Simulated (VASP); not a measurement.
# TePb2S (R-3m) in VASP: single point with PBEsol

Aim: the single point of TePb2S with PBEsol.

All numbers are computed with VASP 6.6.1; they aren't measurements. Logs are shortened: lines on timing, memory, paths and dates and some standing lists are left out, and cuts for length are marked.

**1. The cell of the first run**

Symmetry: R-3m, No. 166, trigonal system. The conventional cell has a = 4.444 Å, b = 4.444 Å, c = 21.780 Å, α = 90.00°, β = 90.00°, γ = 120.00°. Te (site symmetry -3m) has 6 Pb at 3.25 Å and 6 Te at 4.44 Å and 6 S at 4.45 Å within 4.5 Å. Within 4.2 Å of Pb (site symmetry 3m) lie 3 S at 3.04 Å and 3 Te at 3.25 Å and 3 Pb at 4.16 Å. Within 4.0 Å of S (site symmetry -3m) lie 6 Pb at 3.04 Å.

**2. Single point, PBEsol**

INCAR

```
SYSTEM = TePb2S
ALGO = Normal
EDIFF = 1E-6
ENCUT = 500
GGA = PS
GGA_COMPAT = .FALSE.
ISIF = 2
ISMEAR = 0
LASPH = .TRUE.
LCHARG = .FALSE.
LREAL = .FALSE.
LWAVE = .FALSE.
NBANDS = 28
NELM = 120
PREC = Accurate
SIGMA = 0.01
```

KPOINTS

```
k-points
0
G
  6 6 6
  0 0 0
```

POSCAR

```
TePb2S
1.0
    2.2219760700      1.2828584800      7.2598916100
   -2.2219760700      1.2828584800      7.2598916100
    0.0000000000     -2.5657169700      7.2598916100
Te Pb S
1 2 1
Direct
    0.5000000004      0.5000000004      0.4999999985
    0.7417120006      0.7417120006      0.7417119977
    0.2582880002      0.2582880002      0.2582879992
    0.0000000000      0.0000000000      0.0000000000
```

Potentials or basis: VASP PAW PBE potentials, release 64 (Te, Pb_d, S).

Command:

```console
$ cat potpaw_PBE.64/Te/POTCAR potpaw_PBE.64/Pb_d/POTCAR potpaw_PBE.64/S/POTCAR > POTCAR
$ mpirun -np 1 vasp_std > vasp.out
```

OUTCAR:

```text
SYSTEM = TePb2S
   EDIFF = 1E-6
   ENCUT = 500
   GGA = PS
   ISIF = 2
   ISMEAR = 0
   LASPH = .TRUE.
   LREAL = .FALSE.
   NELM = 120
   PREC = Accurate

 ion  position               nearest neighbor table
   1  0.500  0.500  0.500-   3 3.25   3 3.25   2 3.25   2 3.25   3 3.25   2 3.25
   2  0.742  0.742  0.742-   4 3.04   4 3.04   4 3.04   1 3.25   1 3.25   1 3.25
   3  0.258  0.258  0.258-   4 3.04   4 3.04   4 3.04   1 3.25   1 3.25   1 3.25
   4  0.000  0.000  0.000-   2 3.04   2 3.04   2 3.04   3 3.04   3 3.04   3 3.04

  LATTYP: Found a trigonal (rhomboedric) cell.
 ALAT       =     7.6999305013
 COS(alpha) =     0.8334536419

  Lattice vectors:

 A1 = (   2.2219760700,   1.2828584800,   7.2598916100)
 A2 = (  -2.2219760700,   1.2828584800,   7.2598916100)
 A3 = (   0.0000000000,  -2.5657169700,   7.2598916100)

Analysis of symmetry for initial positions (statically):
=====================================================================
 Subroutine PRICEL returns:
 Original cell was already a primitive cell.

 Routine SETGRP: Setting up the symmetry group for a
 trigonal (rhombohedral) supercell.

 Subroutine GETGRP returns: Found 12 space group operations
 (whereof 12 operations were pure point group operations)
 out of a pool of 12 trial point group operations.

The static configuration has the point symmetry D_3d.

Analysis of symmetry for dynamics (positions and initial velocities):
=====================================================================
 Subroutine PRICEL returns:
 Original cell was already a primitive cell.

 Routine SETGRP: Setting up the symmetry group for a
 trigonal (rhombohedral) supercell.

 Subroutine GETGRP returns: Found 12 space group operations
 (whereof 12 operations were pure point group operations)
 out of a pool of 12 trial point group operations.

The dynamic configuration has the point symmetry D_3d.

 Subroutine INISYM returns: Found 12 space group operations
 (whereof 12 operations are pure point group operations),
 and found     1 'primitive' translations

----------------------------------------------------------------------------------------

                                     Primitive cell

  volume of cell :     124.1651

  direct lattice vectors                    reciprocal lattice vectors
     2.221976070  1.282858480  7.259891610     0.225024926  0.129918201  0.045914368
    -2.221976070  1.282858480  7.259891610    -0.225024926  0.129918201  0.045914368
     0.000000000 -2.565716970  7.259891610     0.000000000 -0.259836403  0.045914368

  length of vectors
     7.699930501  7.699930501  7.699930504     0.263861868  0.263861868  0.263861868

  position of ions in fractional coordinates (direct lattice)
     0.500000000  0.500000000  0.499999999
     0.741712001  0.741712001  0.741711998
     0.258288000  0.258288000  0.258287999
     0.000000000  0.000000000  0.000000000

  ion indices of the primitive-cell ions
   primitive index   ion index
                 1           1
                 2           2
                 3           3
                 4           4

----------------------------------------------------------------------------------------

 KPOINTS: k-points

Automatic generation of k-mesh.
 Grid dimensions read from file:
 generate k-points for:    6    6    6

 Generating k-lattice:

  Cartesian coordinates                     Fractional coordinates (reciprocal lattice)
     0.037504154  0.021653034  0.007652395     0.166666667  0.000000000  0.000000000
    -0.037504154  0.021653034  0.007652395     0.000000000  0.166666667  0.000000000
     0.000000000 -0.043306067  0.007652395     0.000000000  0.000000000  0.166666667

  Length of vectors
     0.043976978  0.043976978  0.043976978

  Shift w.r.t. Gamma in fractional coordinates (k-lattice)
     0.000000000  0.000000000  0.000000000

 Subroutine IBZKPT returns following result:
 ===========================================

 Found     32 irreducible k-points:

 Following reciprocal coordinates:
            Coordinates               Weight
  0.000000  0.000000  0.000000      1.000000
  0.166667  0.000000  0.000000      6.000000
  0.333333  0.000000  0.000000      6.000000
  0.500000 -0.000000  0.000000      3.000000
  0.166667  0.166667  0.000000      6.000000
  0.333333  0.166667  0.000000     12.000000
[... 16 lines left out ...]
  0.500000  0.500000  0.166667      6.000000
 -0.333333  0.500000  0.166667     12.000000
 [... further k-points ...]
   k-points           NKPTS =     32   k-points in BZ     NKDIM =     32   number of bands    NBANDS=     28
   number of dos      NEDOS =    301   number of ions     NIONS =      4
   total plane-waves  NPLWV = 175616
   dimension x,y,z NGX =    56 NGY =   56 NGZ =   56
   dimension x,y,z NGXF=   112 NGYF=  112 NGZF=  112
   ions per type =               1   2   1
   NGX,Y,Z   is equivalent  to a cutoff of  12.09, 12.09, 12.09 a.u.
   NGXF,Y,Z  is equivalent  to a cutoff of  24.18, 24.18, 24.18 a.u.
 SYSTEM =  TePb2S
   PREC   = accura    normal or accurate (medium, high low for compatibility)
   ISTART =      0    job   : 0-new  1-cont  2-samecut
   ICHARG =      2    charge: 1-file 2-atom 10-const
   ISPIN  =      1    spin polarized calculation?
   LNONCOLLINEAR =      F non collinear calculations
   LSORBIT =      F    spin-orbit coupling
   LASPH  =      T    aspherical Exc in radial PAW
   ENCUT  =  500.0 eV  36.75 Ry    6.06 a.u.  14.04 14.04 14.04*2*pi/ulx,y,z
   NELM   =    120;   NELMIN=  2; NELMDL= -5     # of ELM steps
   EDIFF  = 0.1E-05   stopping-criterion for ELM
   LREAL  =      F    real-space projection
   EDIFFG = 0.1E-04   stopping-criterion for IOM
   NSW    =      0    number of steps for IOM
   IBRION =     -1    ionic relax: 0-MD 1-quasi-New 2-CG
   NFREE  =      0    steps in history (QN), initial steepest desc. (CG)
   ISIF   =      2    stress and relaxation
   ISYM   =      2    0-nonsym 1-usesym 2-fastsym
   POTIM  = 0.5000    time-step for ionic-motion
   TEBEG  =    0.0;   TEEND  =   0.0 temperature during run
   PSTRESS=    0.0 pullay stress
   NELECT =      40.0000    total number of electrons
   NUPDOWN=      -1.0000    fix difference up-down
   EMIN   =  10.00;   EMAX   =-10.00  energy-range for DOS
   EFERMI =   0.00;   METHOD = LEGACY
   ISMEAR =     0;   SIGMA  =   0.01  broadening in eV -4-tet -1-fermi 0-gaus
   EFERMI_NEDOS =   21; number of points for ismear=-14 and -15
   IALGO  =     38    algorithm
   IMIX   =      4    mixing-type and parameters
     AMIX     =   0.40;   BMIX     =  1.00
     AMIX_MAG =   1.60;   BMIX_MAG =  1.00
  volume/ion in A,a.u.               =      31.04       209.48
  Fermi-wavevector in a.u.,A,eV,Ry     =   1.122264  2.120771 17.136215  1.259476
  Thomas-Fermi vector in A             =   2.258923
   LORBIT       =      0    0 simple, 1 ext, 2 COOP (PROOUT), +10 PAW based schemes
   GGA     = PS    functional components
   LHFCALC =     F    Hartree Fock is set to
   AEXX    =    0.0000 exact exchange contribution
   IVDW    =     0    specifies the selected vdW correction
   LEPSILON=     F    determine dielectric tensor
   LRPA    =     F    only Hartree local field effects (RPA)
 non-spin polarized calculation
 Gauss-broadening in eV      SIGMA  =   0.01
  energy-cutoff  :      500.00
  volume of cell :      124.17
 maximum number of plane-waves:      3173
   NGX = 29   NGY = 29   NGZ = 29

 number of electron      40.0000000 magnetization

 Free energy of the ion-electron system (eV)
  ---------------------------------------------------
  ext. energy  EPLUGINS =         0.00000000
  ---------------------------------------------------
  free energy    TOTEN  =       -17.58276252 eV

  energy without entropy =      -17.58276252  energy(sigma->0) =      -17.58276252

 E-fermi :   5.0735     XC(G=0):  -9.4930

 val. band max:        5.0248501732   @ k =   0.0000   0.0000   0.0000
 cond. band min:       5.5862527069   @ k =   0.5000   0.5000   0.0000
 fundamental gap:      0.5614025337
 Fermi energy:         5.0735402192

 k-point     1 :       0.0000    0.0000    0.0000
  band No.  band energies     occupation
      1     -11.5806      2.00000
      2     -11.5806      2.00000
      3     -11.5681      2.00000
      4     -11.5681      2.00000
      5     -11.5636      2.00000
      6     -11.5629      2.00000
[... 20 lines left out ...]
     27      11.2094      0.00000
     28      11.3561      0.00000

 k-point     2 :       0.1667    0.0000    0.0000
  band No.  band energies     occupation
      1     -11.5921      2.00000
      2     -11.5750      2.00000
      3     -11.5716      2.00000
      4     -11.5667      2.00000
      5     -11.5646      2.00000
      6     -11.5583      2.00000
[... 20 lines left out ...]
     27      10.6968      0.00000
     28      11.9449      0.00000

 k-point     3 :       0.3333    0.0000    0.0000
  band No.  band energies     occupation
      1     -11.6143      2.00000
      2     -11.5832      2.00000
      3     -11.5726      2.00000
      4     -11.5714      2.00000
      5     -11.5582      2.00000
      6     -11.5554      2.00000
[... 20 lines left out ...]
     27      10.3581      0.00000
     28      11.6820      0.00000

 k-point     4 :       0.5000   -0.0000    0.0000
  band No.  band energies     occupation
      1     -11.6238      2.00000
      2     -11.5926      2.00000
      3     -11.5735      2.00000
      4     -11.5732      2.00000
      5     -11.5580      2.00000
      6     -11.5537      2.00000
[... 20 lines left out ...]
     27      10.4728      0.00000
     28      11.0311      0.00000

 k-point     5 :       0.1667    0.1667    0.0000
  band No.  band energies     occupation
      1     -11.5946      2.00000
      2     -11.5735      2.00000
      3     -11.5701      2.00000
      4     -11.5685      2.00000
      5     -11.5633      2.00000
      6     -11.5587      2.00000
[... 20 lines left out ...]
     27      11.1949      0.00000
     28      11.5037      0.00000

 k-point     6 :       0.3333    0.1667    0.0000
  band No.  band energies     occupation
      1     -11.6098      2.00000
      2     -11.5807      2.00000
      3     -11.5697      2.00000
      4     -11.5671      2.00000
      5     -11.5622      2.00000
      6     -11.5607      2.00000
[... 463 lines left out ...]
      5     -11.5588      2.00000
      6     -11.5549      2.00000
[... 20 lines left out ...]
     27      10.5349      0.00000
     28      11.9967      0.00000

 k-point    22 :      -0.1667    0.3333    0.1667
  band No.  band energies     occupation
      1     -11.6293      2.00000
      2     -11.5852      2.00000
      3     -11.5750      2.00000
      4     -11.5697      2.00000
      5     -11.5579      2.00000
      6     -11.5537      2.00000
[... 20 lines left out ...]
     27      11.1668      0.00000
     28      12.4693      0.00000

 k-point    23 :       0.5000    0.5000    0.1667
  band No.  band energies     occupation
      1     -11.6258      2.00000
      2     -11.5807      2.00000
      3     -11.5792      2.00000
      4     -11.5728      2.00000
      5     -11.5604      2.00000
      6     -11.5508      2.00000
[... 20 lines left out ...]
     27      10.1825      0.00000
     28      12.3130      0.00000

 k-point    24 :      -0.3333    0.5000    0.1667
  band No.  band energies     occupation
      1     -11.6296      2.00000
      2     -11.5930      2.00000
      3     -11.5737      2.00000
      4     -11.5705      2.00000
      5     -11.5599      2.00000
      6     -11.5527      2.00000
[... 20 lines left out ...]
     27      10.2558      0.00000
     28      11.9920      0.00000

 [... further k-points ...]

------------------------ aborting loop because EDIFF is reached ----------------------------------------

  FORCE on cell =-STRESS in cart. coord.  units (eV):
  Direction    XX          YY          ZZ          XY          YZ          ZX
  --------------------------------------------------------------------------------------
  -------------------------------------------------------------------------------------
  Total       -2.0494475     -2.0494475     -2.0366730      0.0000000      0.0000000      0.0000000
  in kB      -26.4452616    -26.4452616    -26.2804248      0.0000000      0.0000000      0.0000000
  external PRESSURE =     -26.3903160 kB  Pullay stress =       0.0000000 kB

 VOLUME and BASIS-vectors are now :
 -----------------------------------------------------------------------------
  energy-cutoff  :      500.00
  volume of cell :      124.17
      direct lattice vectors                 reciprocal lattice vectors
     2.221976070  1.282858480  7.259891610     0.225024926  0.129918201  0.045914368
    -2.221976070  1.282858480  7.259891610    -0.225024926  0.129918201  0.045914368
     0.000000000 -2.565716970  7.259891610     0.000000000 -0.259836403  0.045914368

 POSITION                                       TOTAL-FORCE (eV/Angst)
 -----------------------------------------------------------------------------------
      0.00000     -0.00000     10.88984         0.000000     -0.000000     -0.000000
      0.00000      0.00000     16.15425        -0.000000      0.000000     -0.041021
      0.00000     -0.00000      5.62543        -0.000000     -0.000000      0.041021
      0.00000      0.00000      0.00000        -0.000000     -0.000000     -0.000000
 -----------------------------------------------------------------------------------
    total drift:                               -0.000000     -0.000010      0.000010

  FREE ENERGIE OF THE ION-ELECTRON SYSTEM (eV)
  ---------------------------------------------------
  free  energy   TOTEN  =       -17.5827625233 eV

  energy  without entropy=      -17.5827625233  energy(sigma->0) =      -17.58276252
```

Wall time 3.5 min (1 thread of Intel Xeon 8481C, shared host); peak memory 0.47 GiB.

Results:

| Quantity | Value |
| --- | --- |
| Free energy | -17.5828 eV |
| Pressure | -2.6 GPa |
| Largest force | 0.041 eV/Å |
| Band gap on the k mesh | 0.56 eV (least direct gap 0.60 eV) |

Forces in eV/Å, atoms in the order of the input:
```
Te   0.000  0.000  0.000
Pb   0.000  0.000 -0.041
Pb   0.000  0.000  0.041
S    0.000  0.000  0.000
```

Levels at points of the mesh, in eV from the valence-band top:
```tsv
k point	band 18	band 19	band 20	band 21	band 22	band 23
(0.00, 0.00, 0.00)	-0.63	-0.63	0.00	0.67	1.66	1.66
(0.50, 0.00, 0.00)	-1.94	-1.85	-1.70	3.01	3.07	3.41
(0.50, 0.50, 0.00)	-1.11	-0.96	-0.03	0.56	1.69	1.73
(0.50, 0.50, 0.50)	-0.83	-0.74	-0.74	2.22	2.52	2.66
```

Caveat: the PAW data sets were made with another functional, which shifts forces and pressure a little; spin-orbit coupling is left out, which moves the levels of the heavy elements. A k mesh can miss the band edges.
